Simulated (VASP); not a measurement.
**HfS2: structure and properties in VASP**

What structure and properties does PBEsol give HfS2, and how near are they to the measured ones? The steps: full relaxation (PBEsol), second relaxation, density, ELF and potential (PBEsol), bands along the symmetry lines (PBEsol), density of states (PBEsol), zone-centre phonons (PBEsol), response to an electric field (PBEsol) and independent-particle dielectric function (PBEsol). The start is a computed cell from the Materials Project.

Method: PBEsol; plane waves and PAW (Hf_pv, S), in VASP 6.6.1.

**What experiment says.**

For HfS2, 1T layered (bulk crystal), “Stress-Tuned Optical Transitions in Layered 1T-MX2 (M=Hf, Zr, Sn; X=S, Se) Crystals” (2022, pmc:9565717) quotes earlier work: lattice constant a (a, quoted experimental value) 3.63 Å [Literature value; measurement temperature not stated.]; lattice constant c (c, quoted experimental value) 5.86 Å [Literature value; measurement temperature not stated.].

“The effect of temperature and excitation energy on Raman scattering in bulk HfS2” (2022, arxiv:2212.05924) reports for HfS2, 1T, by Raman scattering, 1.96 eV excitation (CVT-grown single crystal with iodine transport agent, 300 K): Raman mode (Eg (in-plane) at Gamma) 260.8 cm⁻¹; Raman mode (A1g (out-of-plane) at Gamma) 337.4 cm⁻¹.

Most raw output is cut from this account.

**1. Starting point**

Before any relaxation, the start is as follows. Symmetry: P-3m1, No. 164, trigonal system. The conventional cell has a = 3.640 Å, b = 3.640 Å, c = 6.056 Å, α = 90.00°, β = 90.00°, γ = 120.00°. Nearest to Hf lie 6 S at 2.54 Å. Nearest to S lie 3 Hf at 2.54 Å. Farther neighbours and most contacts between anions are not listed.

**2. Full relaxation (PBEsol)**

Properties are meant for the cell that this level of theory prefers, so cell and atoms are relaxed first (ISIF = 3) until forces and stress are small; EDIFFG sets the threshold. PBEsol restores the gradient expansion of exchange and is tuned for the cells of solids.

INCAR

```
SYSTEM = HfS2
PREC = Accurate
ENCUT = 400
EDIFF = 1E-06
NELM = 100
ISMEAR = 0
SIGMA = 0.05
LREAL = .FALSE.
ALGO = Normal
GGA = PS
NBANDS = 17
LASPH = .TRUE.
LORBIT = 11
LWAVE = .FALSE.
LCHARG = .FALSE.
KPAR = 2
IBRION = 2
NSW = 60
ISIF = 3
EDIFFG = -0.01
```

POSCAR

```
HfS2
1.0
    3.6396641800      0.0000000000      0.0000000000
   -1.8198320900      3.1520416411      0.0000000000
    0.0000000000      0.0000000000      6.0555624700
Hf S
1 2
Direct
    0.0000000000      0.0000000000      0.0000000000
    0.6666666700      0.3333333300      0.7639520500
    0.3333333300      0.6666666700      0.2360479500
```

KPOINTS

```
Automatic mesh
0
Gamma
7 7 4
0 0 0
```

The projector-augmented-wave data sets are Hf_pv and S (PBE family, release 64).

On the command line:

```sh
mpirun -np 2 vasp_std
```

The job ended after 63 s (2 MPI ranks of Intel Xeon Platinum 8375C at 2.90GHz (Ice Lake), shared host; peak memory 0.33 GiB).

The gap is read on the k-mesh alone, so it is an upper bound where the band edges lie off the mesh. The bonds form layers, held to each other by dispersion, which PBEsol lacks, so the spacing between them is unreliable. Harder data sets than Hf_pv exist (the GW ones), and pressures, volumes and forces can shift noticeably with them. The PAW data sets were made with PBE, which is usual practice but a small mismatch for other functionals. The run keeps the 12 symmetry operations of its start, so it cannot find a distortion of lower symmetry.

Relaxation path:

```csv
step,energy less that of the first step (eV),largest force (eV/Å),pressure (GPa),volume (Å³)
1,0.0000,0.0668,-1.90,69.47
2,0.0006,0.4335,2.42,66.74
3,-0.0099,0.1728,0.16,68.11
4,-0.0130,0.0756,0.01,67.97
5,-0.0134,0.0269,-0.05,67.90
6,-0.0136,0.0262,-0.06,67.83
7,-0.0140,0.0247,-0.04,67.62
8,-0.0147,0.0211,-0.03,67.21
9,-0.0156,0.0144,0.02,66.38
10,-0.0156,0.0122,0.04,66.11
11,-0.0147,0.1032,-0.60,66.29
12,-0.0156,0.0008,-0.03,66.13
```

```csv
"conventional cell, symmetrised",before,after,change
a (Å),3.640,3.590,-1.4 %
b (Å),3.640,3.590,-1.4 %
c (Å),6.056,5.925,-2.2 %
volume (Å³/atom),23.16,22.04,-4.8 %
```

The atoms that moved most (Å, as changes of fractional coordinates times the final cell):

```csv
atom,dx,dy,dz,length
S2,0.000,0.000,-0.047,0.047
S3,0.000,0.000,0.047,0.047
```

Final coordinates:

```
Hf S
1.0
     3.58996    0.00000    0.00000
    -1.79498    3.10900    0.00000
     0.00000    0.00000    5.92467
Hf S
1 2
Direct
  0.00000 0.00000 0.00000
  0.66667 0.33333 0.75597
  0.33333 0.66667 0.24402
```

This step gave:

* electrons: 22
* bands: 17
* irreducible k-points: 28
* symmetry operations: 12
* free energy (TOTEN): -24.06 eV
* Fermi energy: 3.559 eV
* pressure: -0.02597 GPa
* metallic: no
* valence top at k: 0, 0, 0
* conduction bottom at k: 0.4286, 0, 0.5
* least direct gap at k: 0, 0.2857, 0.25
* SCF cycles over all ionic steps: 87
* gap on the k-mesh: 1.001 eV
* least direct gap on the k-mesh: 1.776 eV

It ends with a largest force of 0.001 eV/Å and a pressure of -0.03 GPa.

**3. Second relaxation**

The basis stayed that of the start cell while the cell moved. A rerun from the cell reached resets it; the error of the finite cutoff stays.

INCAR is that of step 2.

POSCAR

```
HfS2
1.0
    3.5899628157      0.0000000000      0.0000000000
   -1.7949814079      3.1089989970      0.0000000000
    0.0000000000      0.0000000000      5.9246702216
Hf S
1 2
Direct
    0.0000000000      0.0000000000      0.0000000000
    0.6666666700      0.3333333300      0.7559749979
    0.3333333300      0.6666666700      0.2440250021
```

KPOINTS is that of step 2.

On the command line:

```sh
mpirun -np 2 vasp_std
```

Run time: 9.2 s. Hardware: 2 MPI ranks; peak memory 0.3 GiB.

Little changed from the start: no atom moved by 0.005 Å and no cell edge by 0.1 %.

This step gave:

```
Fermi energy                    : 3.483 eV
pressure                        : -0.01682 GPa
SCF cycles over all ionic steps : 14
```

It ends with a largest force of 0.001 eV/Å and a pressure of -0.02 GPa. The volume moved by under 0.01 %: the run met its threshold at the first step.

**4. Density, ELF and potential (PBEsol)**

A single point on the relaxed cell gives a clean self-consistent state, with density, ELF and potential written out.

INCAR, as its differences from that of step 3:

```diff
@@ -14,7 +14,5 @@
 LWAVE = .FALSE.
-LCHARG = .FALSE.
-KPAR = 2
-IBRION = 2
-NSW = 60
-ISIF = 3
-EDIFFG = -0.01
+LCHARG = .TRUE.
+ISIF = 2
+LELF = .TRUE.
+LVHAR = .TRUE.
```

POSCAR is that of step 3.

KPOINTS is that of step 3.

On the command line:

```sh
mpirun -np 2 vasp_std
```

The job ended after 13 s (2 MPI ranks; peak memory 0.27 GiB).

This step gave:

- SCF cycles: 14
- bands: 18
- Fermi energy: 3.600 eV
- pressure: -0.01676 GPa

Valence electrons inside each PAW sphere by angular momentum. Sphere charges, by row:

```csv
atom,s (e),p (e),d (e),tot (e)
Hf1,0.316,6.553,1.486,8.355
S2,1.337,2.41,0,3.747
S3,1.337,2.41,0,3.747
```

Valence density in the ac plane at fractional y = 0.000, with atoms of Hf within 0.2 Å of it. It is the smooth field of the valence electrons, not physical close to the nuclei.

Values in e/Å³, 23 rows by 14 columns, each cell a mean:
```
3.4 3.1 2.3 1.0 0.3 0.2 0.2 0.2 0.2 0.2 0.4 1.3 2.5 3.2
2.7 2.3 1.5 0.7 0.3 0.2 0.2 0.2 0.2 0.2 0.4 0.9 1.7 2.5
1.4 1.2 0.8 0.4 0.3 0.3 0.3 0.3 0.3 0.3 0.3 0.5 0.8 1.2
0.4 0.4 0.3 0.3 0.3 0.3 0.4 0.4 0.4 0.3 0.3 0.3 0.3 0.4
0.1 0.1 0.2 0.2 0.3 0.3 0.4 0.4 0.4 0.3 0.3 0.2 0.2 0.1
0.1 0.1 0.1 0.2 0.2 0.3 0.4 0.4 0.4 0.3 0.2 0.2 0.1 0.1
0.1 0.1 0.1 0.1 0.2 0.3 0.3 0.3 0.3 0.2 0.2 0.1 0.1 0.1
0.0 0.0 0.1 0.1 0.1 0.2 0.2 0.2 0.2 0.2 0.1 0.1 0.1 0.0
0.0 0.0 0.0 0.1 0.1 0.1 0.1 0.1 0.1 0.1 0.1 0.0 0.0 0.0
0.0 0.0 0.0 0.0 0.0 0.1 0.1 0.1 0.1 0.1 0.0 0.0 0.0 0.0
0.0 0.0 0.0 0.0 0.0 0.0 0.0 0.0 0.0 0.0 0.0 0.0 0.0 0.0
0.0 0.0 0.0 0.0 0.0 0.0 0.0 0.0 0.0 0.0 0.0 0.0 0.0 0.0
0.0 0.0 0.0 0.0 0.0 0.1 0.1 0.1 0.1 0.1 0.0 0.0 0.0 0.0
0.0 0.0 0.0 0.0 0.1 0.1 0.1 0.1 0.1 0.1 0.1 0.0 0.0 0.0
0.0 0.0 0.1 0.1 0.1 0.2 0.2 0.2 0.2 0.2 0.1 0.1 0.0 0.0
0.1 0.1 0.1 0.1 0.2 0.2 0.3 0.3 0.3 0.2 0.2 0.1 0.1 0.1
0.1 0.1 0.1 0.2 0.2 0.3 0.4 0.4 0.4 0.3 0.2 0.1 0.1 0.1
0.1 0.1 0.2 0.2 0.3 0.3 0.4 0.4 0.4 0.3 0.3 0.2 0.1 0.1
0.3 0.3 0.2 0.2 0.3 0.3 0.4 0.4 0.4 0.3 0.3 0.2 0.3 0.3
1.0 0.9 0.6 0.3 0.3 0.3 0.3 0.3 0.3 0.3 0.3 0.4 0.6 0.9
2.5 2.1 1.4 0.6 0.3 0.2 0.2 0.2 0.2 0.2 0.3 0.8 1.5 2.2
3.3 3.0 2.1 0.9 0.3 0.2 0.2 0.2 0.2 0.2 0.4 1.2 2.3 3.1
3.5 3.3 2.5 1.1 0.4 0.2 0.2 0.2 0.2 0.2 0.5 1.5 2.7 3.4
```
Columns run along a (3.6 Å), rows up along c (5.9 Å). Atoms in or near the plane, at fractional coordinates: Hf at (0.00, 0.00).

ELF in the ac plane at fractional y = 0.000, with atoms of Hf within 0.2 Å of it. It is the smooth field of the valence electrons, not physical close to the nuclei.

Values, 23 rows by 14 columns, each cell a mean:
```
0.04 0.16 0.41 0.40 0.17 0.15 0.25 0.30 0.23 0.14 0.21 0.43 0.37 0.12
0.28 0.38 0.47 0.32 0.18 0.28 0.43 0.48 0.41 0.25 0.19 0.37 0.46 0.36
0.41 0.41 0.34 0.22 0.27 0.49 0.62 0.65 0.61 0.45 0.23 0.24 0.36 0.42
0.19 0.17 0.15 0.23 0.48 0.68 0.74 0.75 0.74 0.65 0.41 0.19 0.15 0.17
0.05 0.07 0.14 0.37 0.63 0.75 0.78 0.79 0.78 0.74 0.58 0.30 0.13 0.07
0.05 0.09 0.20 0.44 0.67 0.76 0.79 0.79 0.79 0.75 0.62 0.38 0.17 0.08
0.06 0.09 0.19 0.42 0.63 0.73 0.77 0.78 0.77 0.72 0.59 0.35 0.17 0.08
0.05 0.07 0.14 0.31 0.52 0.65 0.72 0.73 0.71 0.64 0.47 0.26 0.12 0.06
0.03 0.04 0.08 0.19 0.35 0.48 0.56 0.59 0.55 0.46 0.31 0.15 0.07 0.04
0.01 0.02 0.03 0.08 0.15 0.21 0.26 0.28 0.26 0.20 0.13 0.06 0.03 0.02
0.01 0.01 0.01 0.02 0.03 0.04 0.05 0.06 0.05 0.04 0.03 0.02 0.01 0.01
0.01 0.01 0.01 0.02 0.03 0.04 0.05 0.05 0.05 0.04 0.03 0.02 0.01 0.01
0.01 0.01 0.02 0.05 0.09 0.14 0.17 0.19 0.17 0.13 0.08 0.04 0.02 0.01
0.02 0.03 0.07 0.16 0.31 0.43 0.51 0.54 0.50 0.41 0.27 0.13 0.06 0.03
0.04 0.06 0.13 0.29 0.50 0.63 0.70 0.72 0.69 0.61 0.45 0.24 0.11 0.05
0.06 0.09 0.18 0.39 0.61 0.72 0.76 0.77 0.76 0.71 0.56 0.33 0.16 0.08
0.06 0.09 0.21 0.45 0.66 0.76 0.79 0.79 0.78 0.75 0.62 0.38 0.18 0.08
0.05 0.07 0.16 0.39 0.65 0.75 0.78 0.79 0.78 0.74 0.59 0.32 0.14 0.07
0.14 0.13 0.13 0.26 0.53 0.70 0.76 0.76 0.75 0.68 0.46 0.21 0.13 0.13
0.38 0.36 0.28 0.20 0.32 0.55 0.67 0.69 0.66 0.51 0.27 0.21 0.30 0.37
0.34 0.42 0.46 0.30 0.19 0.31 0.47 0.52 0.45 0.28 0.19 0.35 0.47 0.40
0.08 0.21 0.43 0.39 0.17 0.17 0.28 0.33 0.26 0.15 0.21 0.43 0.39 0.16
0.01 0.08 0.35 0.41 0.17 0.12 0.19 0.23 0.18 0.11 0.22 0.43 0.29 0.04
```
Columns run along a (3.6 Å), rows up along c (5.9 Å). Atoms in or near the plane, at fractional coordinates: Hf at (0.00, 0.00).

Electrostatic potential energy in the ac plane at fractional y = 0.000, with atoms of Hf within 0.2 Å of it. With pseudopotentials it is smooth inside the atoms' cores, unlike the true potential.

Ten even steps from '_' (-23 eV) to '@' (6 eV), each cell a mean:
```
____..::==**%%%%%%**==::____
____..--++##%%%%%%##++--..__
..::--==**##%%%%%%##**==--::
--==++**##############**++==
****####%%##########%%####**
%%%%%%%%%%%%######%%%%%%%%%%
@@@@@@@@%%%%####%%%%@@@@@@@@
@@@@@@@@@@@@%%%%%%@@@@@@@@@@
@@@@@@@@@@@@@@@@@@@@@@@@@@@@
@@@@@@@@@@@@@@@@@@@@@@@@@@@@
@@@@@@@@@@@@@@@@@@@@@@@@@@@@
@@@@@@@@@@@@@@@@@@@@@@@@@@@@
@@@@@@@@@@@@@@@@@@@@@@@@@@@@
@@@@@@@@@@@@@@@@@@@@@@@@@@@@
@@@@@@@@@@@@%%%%%%@@@@@@@@@@
@@@@@@@@@@%%%%##%%%%@@@@@@@@
%%%%%%%%%%%%######%%%%%%%%%%
**####%%%%########%%%%####**
====++**##############**++==
::::--++**##%%%%%%##**==--::
__..::--++##%%%%%%##++--..__
____..::==##%%%%%%**==::____
______::==**%%%%##**--..____
```
Columns run along a (3.6 Å; values clipped at the 3rd and 97th percentile), rows up along c (5.9 Å). Atoms in or near the plane, at fractional coordinates: Hf at (0.00, 0.00).

In this run the pressure is -0.02 GPa, small enough to go on.

**5. Bands along the symmetry lines (PBEsol)**

Levels along the symmetry lines show where the bands peak and cross; KPOINTS_OPT computes them in the converged potential.

INCAR

```
SYSTEM = HfS2
PREC = Accurate
ENCUT = 400
EDIFF = 1E-06
NELM = 100
ISMEAR = 0
SIGMA = 0.05
LREAL = .FALSE.
ALGO = Normal
GGA = PS
NBANDS = 24
LASPH = .TRUE.
LORBIT = 11
LWAVE = .FALSE.
LCHARG = .FALSE.
KPAR = 2
```

POSCAR is that of step 4.

KPOINTS is that of step 4.

KPOINTS_OPT

```
Line mode
16
Line-mode
Reciprocal
  0.00000000   0.00000000   0.00000000 GAMMA
  0.50000000   0.00000000   0.00000000 M

  0.50000000   0.00000000   0.00000000 M
  0.33333333   0.33333333   0.00000000 K

  0.33333333   0.33333333   0.00000000 K
  0.00000000   0.00000000   0.00000000 GAMMA

  0.00000000   0.00000000   0.00000000 GAMMA
  0.00000000   0.00000000   0.50000000 A

  0.00000000   0.00000000   0.50000000 A
  0.50000000   0.00000000   0.50000000 L

  0.50000000   0.00000000   0.50000000 L
  0.33333333   0.33333333   0.50000000 H

  0.33333333   0.33333333   0.50000000 H
  0.00000000   0.00000000   0.50000000 A

  0.50000000   0.00000000   0.50000000 L
  0.50000000   0.00000000   0.00000000 M

  0.33333333   0.33333333   0.00000000 K
  0.33333333   0.33333333   0.50000000 H
```

On the command line:

```sh
mpirun -np 2 vasp_std
```

Wall time 47 s (2 MPI ranks); peak memory 0.35 GiB; 92 s of CPU time.

Spin-orbit coupling is off here; with elements this heavy it splits and shifts levels by tenths of an eV or more.

Numbers from this step:

```
bands                             : 24
Fermi energy                      : 3.517 eV
pressure                          : -0.01435 GPa
least gap on mesh and path        : 0.9381 eV
least direct gap on mesh and path : 1.776 eV
valence top at k                  : 0.1, 0, 0
conduction bottom at k            : 0.5, 0, 0.5
```

Electronic bands along the path, in eV, zero at the valence-band top; v1 is the highest filled band, c1 the lowest empty one:

```csv
point,v4,v3,v2,v1,c1,c2,c3,c4
Γ,-2.78,-0.04,-0.01,-0.01,1.95,1.95,2.51,5.49
0.47 of the way,-2.55,-2.52,-0.96,-0.38,1.59,3.14,3.34,5.42
M,-2.61,-2.50,-1.99,-1.27,1.12,4.13,4.20,6.22
0.53 of the way,-2.66,-2.35,-2.31,-1.70,2.16,3.79,3.89,5.67
K,-3.63,-2.20,-2.20,-1.69,2.60,3.73,3.73,5.71
0.53 of the way,-2.99,-2.36,-1.58,-0.48,2.12,2.69,3.86,5.01
Γ,-2.78,-0.04,-0.01,-0.01,1.95,1.95,2.51,5.49
0.47 of the way,-2.76,-0.84,-0.07,-0.07,1.93,1.93,2.73,5.67
A,-2.74,-1.90,-0.14,-0.14,1.91,1.91,2.86,5.91
0.53 of the way,-2.52,-2.32,-1.03,-0.88,1.39,3.40,3.83,5.17
L,-2.64,-2.46,-1.03,-0.93,0.94,4.12,4.24,5.59
0.47 of the way,-2.56,-2.54,-1.84,-1.21,1.70,3.90,3.92,5.54
H,-3.80,-2.23,-1.87,-1.87,2.79,3.32,3.32,6.35
0.53 of the way,-2.64,-2.03,-1.64,-0.83,2.36,2.37,4.15,5.16
A,-2.74,-1.90,-0.14,-0.14,1.91,1.91,2.86,5.91
jump to L,-2.64,-2.46,-1.03,-0.93,0.94,4.12,4.24,5.59
0.53 of the way,-2.57,-2.49,-1.48,-1.16,1.07,4.13,4.22,5.73
M,-2.61,-2.50,-1.99,-1.27,1.12,4.13,4.20,6.22
jump to K,-3.63,-2.20,-2.20,-1.69,2.60,3.73,3.73,5.71
0.53 of the way,-3.73,-2.02,-2.02,-1.98,2.71,3.49,3.49,6.06
H,-3.80,-2.23,-1.87,-1.87,2.79,3.32,3.32,6.35
```

Of the projections kept (Hf, S), the largest for each band there; the rest of the weight can lie on other orbitals:

```csv
point,v4,v3,v2,v1,c1,c2,c3,c4
Γ,S 0.53,S 0.97,S 0.93,S 0.93,Hf 0.98,Hf 0.98,Hf 0.89,Hf 0.63
M,S 0.62,S 0.58,S 0.83,S 0.82,Hf 0.76,Hf 1.00,Hf 0.97,Hf 0.89
K,S 0.61,S 0.72,S 0.72,S 0.76,Hf 0.98,Hf 0.77,Hf 0.77,Hf 0.88
Γ,S 0.53,S 0.97,S 0.93,S 0.93,Hf 0.98,Hf 0.98,Hf 0.89,Hf 0.63
A,S 0.52,S 0.96,S 0.94,S 0.94,Hf 0.98,Hf 0.98,Hf 0.79,Hf 0.62
L,S 0.60,S 0.65,S 0.81,S 0.85,Hf 0.85,Hf 1.00,Hf 0.97,Hf 0.60
```

The path lowers the gap by 0.06 eV against the mesh alone, so a band edge lies off the mesh.

**6. Density of states (PBEsol)**

Here the states are counted by energy and projected on the atoms. The mesh is finer than in the run before.

INCAR, as its differences from that of step 5:

```diff
@@ -5,3 +5,3 @@
 NELM = 100
-ISMEAR = 0
+ISMEAR = -5
 SIGMA = 0.05
@@ -16 +16,2 @@
 KPAR = 2
+NEDOS = 2001
```

POSCAR is that of step 5.

KPOINTS

```
Automatic mesh
0
Gamma
11 11 6
0 0 0
```

On the command line:

```sh
mpirun -np 2 vasp_std
```

Run time: 41 s. Hardware: 2 MPI ranks; peak memory 0.4 GiB; 79 s of CPU time.

Numbers from this step:

| Quantity | Value |
| --- | --- |
| irreducible k-points | 84 |
| free energy (TOTEN) | -24.07 eV |
| Fermi energy | 3.299 eV |
| pressure | -0.06118 GPa |
| valence top at k | 0.09091, 0, 0 |
| conduction bottom at k | 0.4545, 0, 0.5 |
| least direct gap at k | 0, 0.2727, 0.1667 |
| gap on the k-mesh | 0.9640 eV |
| least direct gap on the k-mesh | 1.811 eV |

The density of states has structure finer than the step of the table below, so its rows give means over 0.5 eV, whole bins alone (the curve runs from -12.0 to 8.29 eV). Peaks (eV: height): total -11.53: 7.74, -2.62: 8.33, -2.40: 5.81, 4.13: 6.00; S p -3.59: 1.34, -2.62: 3.21, -2.40: 2.28, -1.29: 1.54; Hf d -2.62: 1.91, 1.98: 1.62, 4.13: 4.25, 5.54: 2.04; Hf p -11.46: 0.298, -3.59: 0.281, -2.40: 0.325, 7.55: 0.310; Hf s -11.90: 0.0593, -4.26: 0.283, 4.13: 0.212, 7.55: 0.328.

States under -12.0 eV and over 8.3 eV are left out. The density of states by energy, zero at the valence-band top; means over each step; values in states/eV/cell:

```csv
energy (eV),total,S p,Hf d,Hf p,Hf s,S s
-11.5,4.60,0.0192,0.128,0.172,0.0117,3.01
-11.0,0.0100,4.1e-5,4.7e-5,6.0e-4,1.5e-5,0.00667
-10.5,0,0,0,0,0,0
-10.0,0,0,0,0,0,0
-9.5,0,0,0,0,0,0
-9.0,0,0,0,0,0,0
-8.5,0,0,0,0,0,0
-8.0,0,0,0,0,0,0
-7.5,0,0,0,0,0,0
-7.0,0,0,0,0,0,0
-6.5,0,0,0,0,0,0
-6.0,0,0,0,0,0,0
-5.5,0,0,0,0,0,0
-5.0,0.516,0.153,0.0438,0.00272,0.0543,0.00645
-4.5,1.72,0.532,0.143,0.0196,0.163,0.0340
-4.0,2.03,0.647,0.207,0.0587,0.114,0.0524
-3.5,3.19,1.11,0.351,0.207,0.0616,0.0501
-3.0,2.01,0.734,0.333,0.0845,0.0337,0.0157
-2.5,5.36,2.08,0.998,0.210,0.0310,0.0399
-2.0,2.30,0.968,0.295,0.111,0.0174,0.0349
-1.5,2.97,1.38,0.196,0.221,0.0143,0.0257
-1.0,2.54,1.26,0.138,0.166,0.00485,0.0182
-0.5,1.19,0.634,0.0507,0.0567,0.00125,0.00591
0.0,0.216,0.125,0.00448,0.00811,3.1e-5,5.8e-4
0.5,0,0,0,0,0,0
1.0,0.277,0.0311,0.126,0.00154,0.00528,0.00260
1.5,1.25,0.141,0.590,0.00947,0.0218,0.0115
2.0,2.04,0.193,1.09,0.0150,0.0201,0.0105
2.5,1.23,0.127,0.678,0.0105,0.00716,0.00309
3.0,1.44,0.193,0.776,0.00964,0.00814,0.00707
3.5,2.04,0.234,1.21,0.0109,0.0129,0.00818
4.0,3.58,0.208,2.51,0.00972,0.0825,0.00895
4.5,0.167,0.00632,0.120,3.5e-4,0.00575,2.3e-4
5.0,1.28,0.115,0.567,0.0167,0.00334,0.0610
5.5,3.23,0.366,1.46,0.0495,0.0154,0.0803
6.0,1.67,0.173,0.656,0.0513,0.0285,0.0661
6.5,2.07,0.180,0.701,0.0860,0.0800,0.0854
7.0,1.39,0.138,0.231,0.0988,0.0946,0.0793
7.5,3.13,0.370,0.465,0.237,0.261,0.157
8.0,2.18,0.305,0.243,0.185,0.194,0.109
```

The gap on this mesh is 0.96 eV. In the top eV of the valence band the largest shares in the PAW spheres are S p 52 % and Hf p 5 %; in the lowest eV of the conduction band, Hf d 48 % and S p 11 %. The rest lies in smaller channels or between the spheres.

(Part 1 of 2 ends here.)

[Lines on the potential files, build, host, timing and source positions are cut from VASP's logs without a mark.]

[Logs are printed without paths, hosts, clocks, repeated set-up lines and the standing remarks that a program may print on its own settings, such as how far it seeks lower states.]

[Hosts, paths, dates, database ids (printed as entryN), source tags and the programs' standing remarks are cut or masked in the printed files.]

[A measured line is paired with the nearest computed mode of its activity, which favours agreement.]

[In band tables of VASP the shares of atoms and orbitals are scaled to a sum of 1 inside the atoms' spheres.]
